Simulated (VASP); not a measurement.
# Ti2Rh (I4/mmm) in VASP: notebook, part 2 of 2

VASP 6.6.1.

### Step 4. Single point, PBEsol (equal strain along all axes, cell held: -4.0 %, then relaxed in part)

File INCAR:

```
SYSTEM = Ti2Rh
PREC = Accurate ; ENCUT = 520
EDIFF = 1E-6 ; ISMEAR = 0
SIGMA = 0.1 ; LREAL = .FALSE.
LASPH = .TRUE. ; NELM = 100
ALGO = Normal ; ISIF = 2
LWAVE = .FALSE. ; LCHARG = .FALSE.
GGA = PS ; NBANDS = 48
```

File KPOINTS:

```
regular mesh
0
G
  12 12 4
  0 0 0
```

File POSCAR:

```
Ti2Rh
1.0
    2.9114795567      0.0000000000      0.0000000000
    0.0000000000      2.9114795567      0.0000000000
    0.0000000000      0.0000000000      9.2996654966
Ti Rh
4 2
Direct
    0.5000000000      0.5000000000      0.1640932344
    0.0000000000      0.0000000000      0.3359067656
    0.0000000000      0.0000000000      0.6640932344
    0.5000000000      0.5000000000      0.8359067656
    0.0000000000      0.0000000000      0.0000000000
    0.5000000000      0.5000000000      0.5000000000
```

Potentials or basis: VASP PAW PBE potentials, release 64 (Ti_sv, Rh_pv).

Run with:

```
> cat potpaw_PBE.64/Ti_sv/POTCAR potpaw_PBE.64/Rh_pv/POTCAR > POTCAR
> mpirun -np 1 vasp_std > vasp.out
```

OUTCAR:

```text
SYSTEM = Ti2Rh
   PREC = Accurate
   ENCUT = 520
   EDIFF = 1E-6
   ISMEAR = 0
   LREAL = .FALSE.
   LASPH = .TRUE.
   NELM = 100
   ISIF = 2
   GGA = PS

 ion  position               nearest neighbor table
   1  0.500  0.500  0.164-   5 2.56   5 2.56   5 2.56   5 2.56   2 2.61   2 2.61   2 2.61   2 2.61
                             6 3.12
   2  0.000  0.000  0.336-   6 2.56   6 2.56   6 2.56   6 2.56   1 2.61   1 2.61   1 2.61   1 2.61
                             5 3.12
   3  0.000  0.000  0.664-   6 2.56   6 2.56   6 2.56   6 2.56   4 2.61   4 2.61   4 2.61   4 2.61
                             5 3.12
   4  0.500  0.500  0.836-   5 2.56   5 2.56   5 2.56   5 2.56   3 2.61   3 2.61   3 2.61   3 2.61
                             6 3.12
   5  0.000  0.000  0.000-   1 2.56   4 2.56   1 2.56   4 2.56   1 2.56   4 2.56   1 2.56   4 2.56
                             3 3.12   2 3.12
   6  0.500  0.500  0.500-   2 2.56   3 2.56   2 2.56   3 2.56   2 2.56   3 2.56   2 2.56   3 2.56
                             1 3.12   4 3.12

  LATTYP: Found a simple tetragonal cell.
 ALAT       =     2.9114795567
 C/A-ratio  =     3.1941373159

  Lattice vectors:

 A1 = (   2.9114795567,   0.0000000000,   0.0000000000)
 A2 = (   0.0000000000,   2.9114795567,   0.0000000000)
 A3 = (   0.0000000000,   0.0000000000,   9.2996654966)

Analysis of symmetry for initial positions (statically):
=====================================================================
 Subroutine PRICEL returns following result:

  LATTYP: Found a body centered tetragonal cell.
 ALAT       =     2.9114795567
 C/A-ratio  =     3.1941373159

  Lattice vectors:

 A1 = (  -1.4557397784,   1.4557397784,   4.6498327483)
 A2 = (   1.4557397783,  -1.4557397784,   4.6498327483)
 A3 = (   1.4557397784,   1.4557397783,  -4.6498327483)

   2 primitive cells build up your supercell.

 Routine SETGRP: Setting up the symmetry group for a
 simple tetragonal supercell.

 Subroutine GETGRP returns: Found 16 space group operations
[... 152 lines left out ...]
  Fermi-wavevector in a.u.,A,eV,Ry     =   1.631329  3.082764 36.208269  2.661233
  Thomas-Fermi vector in A             =   2.723483
   LORBIT       =      0    0 simple, 1 ext, 2 COOP (PROOUT), +10 PAW based schemes
   GGA     = PS    functional components
   LHFCALC =     F    Hartree Fock is set to
   AEXX    =    0.0000 exact exchange contribution
   IVDW    =     0    specifies the selected vdW correction
   LEPSILON=     F    determine dielectric tensor
   LRPA    =     F    only Hartree local field effects (RPA)
 non-spin polarized calculation
 Gauss-broadening in eV      SIGMA  =   0.10
  energy-cutoff  :      520.00
  volume of cell :       78.83
 maximum number of plane-waves:      2170
 NGX is ok and might be reduce to    24
   NGX = 11   NGY = 11   NGZ = 35

 number of electron      78.0000009 magnetization

 Free energy of the ion-electron system (eV)
  ---------------------------------------------------
  ext. energy  EPLUGINS =         0.00000000
  ---------------------------------------------------
  free energy    TOTEN  =       -52.64452743 eV

  energy without entropy =      -52.63095531  energy(sigma->0) =      -52.63774137

 E-fermi :  11.9622     XC(G=0): -13.5424

 val. band max:       11.9478839128   @ k =   0.4167   0.1667   0.5000
 cond. band min:      11.9691291725   @ k =   0.4167   0.4167   0.5000
 fundamental gap:      0.0212452597
 Fermi energy:        11.9622130173

 k-point     1 :       0.0000    0.0000    0.0000
  band No.  band energies     occupation
      1     -44.3650      2.00000
      2     -44.3588      2.00000
      3     -44.0818      2.00000
      4     -44.0742      2.00000
      5     -35.1568      2.00000
      6     -35.1533      2.00000
[... 1213 lines left out ...]
     47      14.9760      0.00000
     48      15.1648      0.00000

 [... further k-points ...]

------------------------ aborting loop because EDIFF is reached ----------------------------------------

  FORCE on cell =-STRESS in cart. coord.  units (eV):
  Direction    XX          YY          ZZ          XY          YZ          ZX
  --------------------------------------------------------------------------------------
  -------------------------------------------------------------------------------------
  Total       13.9818806     13.9818806     12.7853585      0.0000000      0.0000000      0.0000000
  in kB      284.1720450    284.1720450    259.8535630      0.0000000      0.0000000      0.0000000
  external PRESSURE =     276.0658844 kB  Pullay stress =       0.0000000 kB

 VOLUME and BASIS-vectors are now :
 -----------------------------------------------------------------------------
  energy-cutoff  :      520.00
  volume of cell :       78.83
      direct lattice vectors                 reciprocal lattice vectors
     2.911479557  0.000000000  0.000000000     0.343467979  0.000000000  0.000000000
     0.000000000  2.911479557  0.000000000     0.000000000  0.343467979  0.000000000
     0.000000000  0.000000000  9.299665497     0.000000000  0.000000000  0.107530749

 POSITION                                       TOTAL-FORCE (eV/Angst)
 -----------------------------------------------------------------------------------
      1.45574      1.45574      1.52601         0.000000      0.000000      0.013082
      0.00000      0.00000      3.12382        -0.000000     -0.000000     -0.013082
      0.00000      0.00000      6.17584         0.000000      0.000000      0.013082
      1.45574      1.45574      7.77365        -0.000000     -0.000000     -0.013082
      0.00000      0.00000      0.00000        -0.000000      0.000000      0.000000
      1.45574      1.45574      4.64983        -0.000000      0.000000      0.000000
 -----------------------------------------------------------------------------------
    total drift:                                0.000000     -0.000000      0.000000

  FREE ENERGIE OF THE ION-ELECTRON SYSTEM (eV)
  ---------------------------------------------------
  free  energy   TOTEN  =       -52.6445274294 eV

  energy  without entropy=      -52.6309553134  energy(sigma->0) =      -52.63774137
```

stdout:

```text
POSCAR found type information on POSCAR TiRh
 POSCAR found :  2 types and       6 ions
 scaLAPACK will be used
 -----------------------------------------------------------------------------
|                                                                             |
|                                                                             |
|     You enforced a specific xc type in the INCAR file but a different       |
|     I HOPE YOU KNOW WHAT YOU ARE DOING!                                     |
|                                                                             |
 -----------------------------------------------------------------------------

 LDA part: xc-table for (Slater+PW92), standard interpolation
 POSCAR, INCAR and KPOINTS ok, starting setup
 FFT: planning ... GRIDC
 FFT: planning ... GRID_SOFT
 FFT: planning ... GRID
 WAVECAR not read
 entering main loop
```

Wall time 2.6 min (1 thread of Intel Xeon 6975P-C (Granite Rapids), shared host); peak memory 0.36 GiB.

Results:

- Free energy: -52.6445 eV
- Pressure: 27.6 GPa
- Largest force: 0.013 eV/Å
- Band gap on the k mesh: zero (band 39 reaches 13.01 eV, above the bottom of band 40 at 11.11 eV)

Forces on the atoms (eV/Å):
```
Ti   0.000  0.000  0.013
Ti   0.000  0.000 -0.013
Ti   0.000  0.000  0.013
Ti   0.000  0.000 -0.013
Rh   0.000  0.000  0.000
Rh   0.000  0.000  0.000
```

Stress tensor (GPa, compression positive):
```
28.42  0.00  0.00
 0.00 28.42  0.00
 0.00  0.00 25.99
```

Caveat: the cell differs from its parent crystal (equal strain along all axes, cell held: -4.0 %, then relaxed in part); the PAW data sets were made with another functional, which shifts forces and pressure a little.

### Step 5. Summary

```csv
cell,k mesh,gap on the mesh (eV),pressure (GPa),largest force (eV/Å)
"a = 5.297 Å, angles 146.7, 146.7, 47.8°, 3 atoms",20 × 20 × 20,none,-0.1,0.01
"a = 2.972, b = 2.972, c = 9.493 Å, 6 atoms",12 × 12 × 4,none,12.0,0.01
"a = 2.911, b = 2.911, c = 9.300 Å, 6 atoms",12 × 12 × 4,none,27.6,0.01
```

Alike in all rows: task single point; level PBEsol; potentials or basis VASP PAW PBE potentials, release 64 (Ti_sv, Rh_pv); no spin polarisation; cutoff (eV) 520; smearing gaussian 0.1 eV.

Caveats: the PAW data sets were made with another functional, which shifts forces and pressure a little.

Absolute energies hang on the potentials; compare differences alone.
